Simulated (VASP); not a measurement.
# YbSn (P4/mmm) in VASP: single point with r2SCAN

Aim: the single point of YbSn with r2SCAN.

All numbers are computed with VASP 6.6.1; they aren't measurements. Logs are shortened: lines on timing, memory, paths and dates and some standing lists are left out, and cuts for length are marked.

### Step 1. The cell of the first run

Symmetry: P4/mmm, No. 123, tetragonal system. Conventional cell: a = 3.517 Å, b = 3.517 Å, c = 4.412 Å, α = 90.00°, β = 90.00°, γ = 90.00°. Sn (site symmetry 4/mmm) has 8 Yb at 3.32 Å and 4 Sn at 3.52 Å within 4.4 Å. Within 4.4 Å of Yb (site symmetry 4/mmm) lie 8 Sn at 3.32 Å and 4 Yb at 3.52 Å.

### Step 2. Single point, r2SCAN

Contents of POSCAR:

```
YbSn
1.0
    4.9737240000      0.0000000000      0.0000000000
    0.0000000000      4.9737240000      0.0000000000
    0.0000000000      0.0000000000      4.4121750000
Sn Yb
2 2
Direct
    0.0000000000      0.0000000000      0.0000000000
    0.5000000000      0.5000000000      0.0000000000
    0.0000000000      0.5000000000      0.5000000000
    0.5000000000      0.0000000000      0.5000000000
```

Contents of INCAR.step1:

```
PREC = Accurate
ENCUT = 520
ISMEAR = 0
SIGMA = 0.2265
LREAL = False
LASPH = True
NELM = 100
NBANDS = 46
GGA = PE
ALGO = Normal
EDIFF = 1E-4
LWAVE = True
LCHARG = False
```

Contents of INCAR.step2:

```
PREC = Accurate
ENCUT = 520
EDIFF = 1E-7
ISMEAR = 0
SIGMA = 0.2265
LREAL = False
LASPH = True
NELM = 100
ALGO = Normal
ISIF = 2
LWAVE = False
LCHARG = True
METAGGA = R2SCAN
LMIXTAU = True
LELF = True
LVHAR = True
NBANDS = 46
ISTART = 1
```

Contents of KPOINTS:

```
Automatic mesh
0
Gamma
  4 4 4
  0.5 0.5 0
```

Potentials or basis: VASP PAW PBE potentials, release 64 (Sn_d, Yb).

Command:

```console
> cat potpaw_PBE.64/Sn_d/POTCAR potpaw_PBE.64/Yb/POTCAR > POTCAR
> cp INCAR.step1 INCAR
> mpirun -np 1 vasp_std > vasp.out
> cp INCAR.step2 INCAR
> mpirun -np 1 vasp_std > vasp.out
```

OUTCAR:

```text
PREC = Accurate
   ENCUT = 520
   EDIFF = 1E-7
   ISMEAR = 0
   LREAL = False
   LASPH = True
   NELM = 100
   ISIF = 2
   METAGGA = R2SCAN
   ISTART = 1

 ion  position               nearest neighbor table
   1  0.000  0.000  0.000-   3 3.32   4 3.32   3 3.32   4 3.32   3 3.32   3 3.32   4 3.32   4 3.32
                             2 3.52   2 3.52   2 3.52   2 3.52
   2  0.500  0.500  0.000-   3 3.32   4 3.32   3 3.32   4 3.32   4 3.32   4 3.32   3 3.32   3 3.32
                             1 3.52   1 3.52   1 3.52   1 3.52
   3  0.000  0.500  0.500-   1 3.32   2 3.32   1 3.32   2 3.32   1 3.32   1 3.32   2 3.32   2 3.32
                             4 3.52   4 3.52   4 3.52   4 3.52
   4  0.500  0.000  0.500-   1 3.32   2 3.32   1 3.32   2 3.32   2 3.32   2 3.32   1 3.32   1 3.32
                             3 3.52   3 3.52   3 3.52   3 3.52

  LATTYP: Found a simple tetragonal cell.
 ALAT       =     4.9737240000
 C/A-ratio  =     0.8870968715

  Lattice vectors:

 A1 = (   4.9737240000,   0.0000000000,   0.0000000000)
 A2 = (   0.0000000000,   4.9737240000,   0.0000000000)
 A3 = (   0.0000000000,   0.0000000000,   4.4121750000)

Analysis of symmetry for initial positions (statically):
=====================================================================
 Subroutine PRICEL returns following result:

  LATTYP: Found a simple tetragonal cell.
 ALAT       =     3.5169539682
 C/A-ratio  =     1.2545444268

  Lattice vectors:

 A1 = (   2.4868620000,  -2.4868620000,   0.0000000000)
 A2 = (   2.4868620000,   2.4868620000,   0.0000000000)
 A3 = (   0.0000000000,   0.0000000000,   4.4121750000)

   2 primitive cells build up your supercell.

 Routine SETGRP: Setting up the symmetry group for a
 simple tetragonal supercell.

 Subroutine GETGRP returns: Found 16 space group operations
 (whereof 16 operations were pure point group operations)
 out of a pool of 16 trial point group operations.

The static configuration has the point symmetry D_4h.

Analysis of symmetry for dynamics (positions and initial velocities):
=====================================================================
 Subroutine PRICEL returns following result:

  LATTYP: Found a simple tetragonal cell.
 ALAT       =     3.5169539682
 C/A-ratio  =     1.2545444268

  Lattice vectors:

 A1 = (   2.4868620000,  -2.4868620000,   0.0000000000)
 A2 = (   2.4868620000,   2.4868620000,   0.0000000000)
 A3 = (   0.0000000000,   0.0000000000,   4.4121750000)

   2 primitive cells build up your supercell.

 Routine SETGRP: Setting up the symmetry group for a
 simple tetragonal supercell.

 Subroutine GETGRP returns: Found 16 space group operations
 (whereof 16 operations were pure point group operations)
 out of a pool of 16 trial point group operations.

The dynamic configuration has the point symmetry D_4h.

 Subroutine INISYM returns: Found 16 space group operations
 (whereof 16 operations are pure point group operations),
 and found     2 'primitive' translations

----------------------------------------------------------------------------------------

                                     Primitive cell

  volume of cell :      54.5740

  direct lattice vectors                    reciprocal lattice vectors
     2.486862000 -2.486862000  0.000000000     0.201056593 -0.201056593  0.000000000
     2.486862000  2.486862000  0.000000000     0.201056593  0.201056593  0.000000000
     0.000000000  0.000000000  4.412175000     0.000000000  0.000000000  0.226645589

  length of vectors
     3.516953968  3.516953968  4.412175000     0.284336960  0.284336960  0.226645589

  position of ions in fractional coordinates (direct lattice)
     0.000000000  0.000000000  0.000000000
     0.500000000  0.500000000  0.500000000

  ion indices of the primitive-cell ions
   primitive index   ion index
                 1           1
                 2           3

----------------------------------------------------------------------------------------

 KPOINTS: Automatic mesh

Automatic generation of k-mesh.
 Grid dimensions read from file:
 generate k-points for:    4    4    4

 Generating k-lattice:

  Cartesian coordinates                     Fractional coordinates (reciprocal lattice)
     0.050264148  0.000000000  0.000000000     0.250000000  0.000000000  0.000000000
     0.000000000  0.050264148  0.000000000     0.000000000  0.250000000  0.000000000
     0.000000000  0.000000000  0.056661397     0.000000000  0.000000000  0.250000000

  Length of vectors
     0.050264148  0.050264148  0.056661397

  Shift w.r.t. Gamma in fractional coordinates (k-lattice)
     0.500000000  0.500000000  0.000000000

 Subroutine IBZKPT returns following result:
 ===========================================

 Found      9 irreducible k-points:

 Following reciprocal coordinates:
            Coordinates               Weight
  0.125000  0.125000  0.000000      4.000000
  0.375000  0.125000  0.000000      8.000000
  0.375000  0.375000  0.000000      4.000000
  0.125000  0.125000  0.250000      8.000000
  0.375000  0.125000  0.250000     16.000000
  0.375000  0.375000  0.250000      8.000000
  0.125000  0.125000  0.500000      4.000000
  0.375000  0.125000  0.500000      8.000000
  0.375000  0.375000  0.500000      4.000000
   k-points           NKPTS =      9   k-points in BZ     NKDIM =      9   number of bands    NBANDS=     46
   number of dos      NEDOS =    301   number of ions     NIONS =      4
   total plane-waves  NPLWV =  57600
   dimension x,y,z NGX =    40 NGY =   40 NGZ =   36
   dimension x,y,z NGXF=    80 NGYF=   80 NGZF=   72
   ions per type =               2   2
   NGX,Y,Z   is equivalent  to a cutoff of  13.37, 13.37, 13.56 a.u.
   NGXF,Y,Z  is equivalent  to a cutoff of  26.74, 26.74, 27.13 a.u.
 SYSTEM =  unknown system
   PREC   = accura    normal or accurate (medium, high low for compatibility)
   ISTART =      1    job   : 0-new  1-cont  2-samecut
   ICHARG =      0    charge: 1-file 2-atom 10-const
   ISPIN  =      1    spin polarized calculation?
   LNONCOLLINEAR =      F non collinear calculations
   LSORBIT =      F    spin-orbit coupling
   LASPH  =      T    aspherical Exc in radial PAW
   ENCUT  =  520.0 eV  38.22 Ry    6.18 a.u.   9.25  9.25  8.20*2*pi/ulx,y,z
   NELM   =    100;   NELMIN=  2; NELMDL=  0     # of ELM steps
   EDIFF  = 0.1E-06   stopping-criterion for ELM
   LREAL  =      F    real-space projection
   EDIFFG = 0.1E-05   stopping-criterion for IOM
   NSW    =      0    number of steps for IOM
   IBRION =     -1    ionic relax: 0-MD 1-quasi-New 2-CG
   NFREE  =      0    steps in history (QN), initial steepest desc. (CG)
   ISIF   =      2    stress and relaxation
   ISYM   =      2    0-nonsym 1-usesym 2-fastsym
   POTIM  = 0.5000    time-step for ionic-motion
   TEBEG  =    0.0;   TEEND  =   0.0 temperature during run
   PSTRESS=    0.0 pullay stress
   NELECT =      76.0000    total number of electrons
   NUPDOWN=      -1.0000    fix difference up-down
   EMIN   =  10.00;   EMAX   =-10.00  energy-range for DOS
   EFERMI =   0.00;   METHOD = LEGACY
   ISMEAR =     0;   SIGMA  =   0.23  broadening in eV -4-tet -1-fermi 0-gaus
   EFERMI_NEDOS =   21; number of points for ismear=-14 and -15
   IALGO  =     38    algorithm
   IMIX   =      4    mixing-type and parameters
     AMIX     =   0.40;   BMIX     =  1.00
     AMIX_MAG =   1.60;   BMIX_MAG =  1.00
  volume/ion in A,a.u.               =      27.29       184.14
  Fermi-wavevector in a.u.,A,eV,Ry     =   1.451022  2.742034 28.646588  2.105465
  Thomas-Fermi vector in A             =   2.568567
   LORBIT       =      0    0 simple, 1 ext, 2 COOP (PROOUT), +10 PAW based schemes
   METAGGA = R2SCAN    functional components
   LHFCALC =     F    Hartree Fock is set to
   AEXX    =    0.0000 exact exchange contribution
   IVDW    =     0    specifies the selected vdW correction
   LEPSILON=     F    determine dielectric tensor
   LRPA    =     F    only Hartree local field effects (RPA)
 non-spin polarized calculation
 Gauss-broadening in eV      SIGMA  =   0.23
  energy-cutoff  :      520.00
  volume of cell :      109.15
 maximum number of plane-waves:      2951
 NGX is ok and might be reduce to    40
   NGX = 19   NGY = 19   NGZ = 17

 number of electron      75.9999976 magnetization

 Free energy of the ion-electron system (eV)
  ---------------------------------------------------
  ext. energy  EPLUGINS =         0.00000000
  ---------------------------------------------------
  free energy    TOTEN  =      -123.42045988 eV

  energy without entropy =     -123.31586172  energy(sigma->0) =     -123.36816080

 E-fermi :   5.3056     XC(G=0): -11.3148

 val. band max:        5.2728823651   @ k =   0.3750   0.1250   0.0000
 cond. band min:       5.3312889789   @ k =   0.1250   0.1250   0.2500
 fundamental gap:      0.0584066138
 Fermi energy:         5.3056443222

 k-point     1 :       0.1250    0.1250    0.0000
  band No.  band energies     occupation
      1     -48.1112      2.00000
      2     -48.0916      2.00000
      3     -19.9872      2.00000
      4     -19.9397      2.00000
      5     -19.8246      2.00000
      6     -19.7690      2.00000
[... 38 lines left out ...]
     45       8.6730      0.00000
     46       9.3427      0.00000

 k-point     2 :       0.3750    0.1250    0.0000
  band No.  band energies     occupation
      1     -48.1055      2.00000
      2     -48.0973      2.00000
      3     -19.9628      2.00000
      4     -19.8733      2.00000
      5     -19.8465      2.00000
      6     -19.8103      2.00000
[... 38 lines left out ...]
     45       9.0067      0.00000
     46       9.3393      0.00000

 k-point     3 :       0.3750    0.3750    0.0000
  band No.  band energies     occupation
      1     -48.1030      2.00000
      2     -48.0997      2.00000
      3     -20.0219      2.00000
      4     -19.9854      2.00000
      5     -19.8063      2.00000
      6     -19.7960      2.00000
[... 283 lines left out ...]
     45       9.2897      0.00000
     46       9.7608      0.00000

 k-point     9 :       0.3750    0.3750    0.5000
  band No.  band energies     occupation
      1     -48.1026      2.00000
      2     -48.0993      2.00000
      3     -20.0129      2.00000
      4     -19.9758      2.00000
      5     -19.8311      2.00000
      6     -19.8201      2.00000
[... 38 lines left out ...]
     45       9.5973      0.00000
     46       9.8396      0.00000

------------------------ aborting loop because EDIFF is reached ----------------------------------------

  FORCE on cell =-STRESS in cart. coord.  units (eV):
  Direction    XX          YY          ZZ          XY          YZ          ZX
  --------------------------------------------------------------------------------------
  -------------------------------------------------------------------------------------
  Total       -1.6069828     -1.6069828     -0.2160339      0.0000000      0.0000000     -0.0000000
  in kB      -23.5887929    -23.5887929     -3.1711465      0.0000000      0.0000000     -0.0000000
  external PRESSURE =     -16.7829108 kB  Pullay stress =       0.0000000 kB

 VOLUME and BASIS-vectors are now :
 -----------------------------------------------------------------------------
  energy-cutoff  :      520.00
  volume of cell :      109.15
      direct lattice vectors                 reciprocal lattice vectors
     4.973724000  0.000000000  0.000000000     0.201056593  0.000000000  0.000000000
     0.000000000  4.973724000  0.000000000     0.000000000  0.201056593  0.000000000
     0.000000000  0.000000000  4.412175000     0.000000000  0.000000000  0.226645589

 POSITION                                       TOTAL-FORCE (eV/Angst)
 -----------------------------------------------------------------------------------
      0.00000      0.00000      0.00000         0.000000     -0.000000     -0.000000
      2.48686      2.48686      0.00000        -0.000000     -0.000000     -0.000000
      0.00000      2.48686      2.20609         0.000000      0.000000      0.000000
      2.48686      0.00000      2.20609        -0.000000     -0.000000     -0.000000
 -----------------------------------------------------------------------------------
    total drift:                               -0.000000      0.000000     -0.000000

  FREE ENERGIE OF THE ION-ELECTRON SYSTEM (eV)
  ---------------------------------------------------
  free  energy   TOTEN  =      -123.4204598809 eV

  energy  without entropy=     -123.3158617210  energy(sigma->0) =     -123.36816080
```

It took 22 min on 1 thread of AMD EPYC 7R13, shared host; peak memory 0.24 GiB.

Results:

```
Free energy            : -123.4205 eV
Pressure               : -1.7 GPa
Band gap on the k mesh : zero (band 38 reaches 5.33 eV, above the bottom of band 39 at 5.26 eV)
```

Caveat: the PAW data sets were made with another functional, which shifts forces and pressure a little; spin-orbit coupling is left out, which moves the levels of the heavy elements; without U or exact exchange the f levels are misplaced, which can shift volumes. Spin polarisation is off, so any magnetic state and its effect on volume and gap are missing.
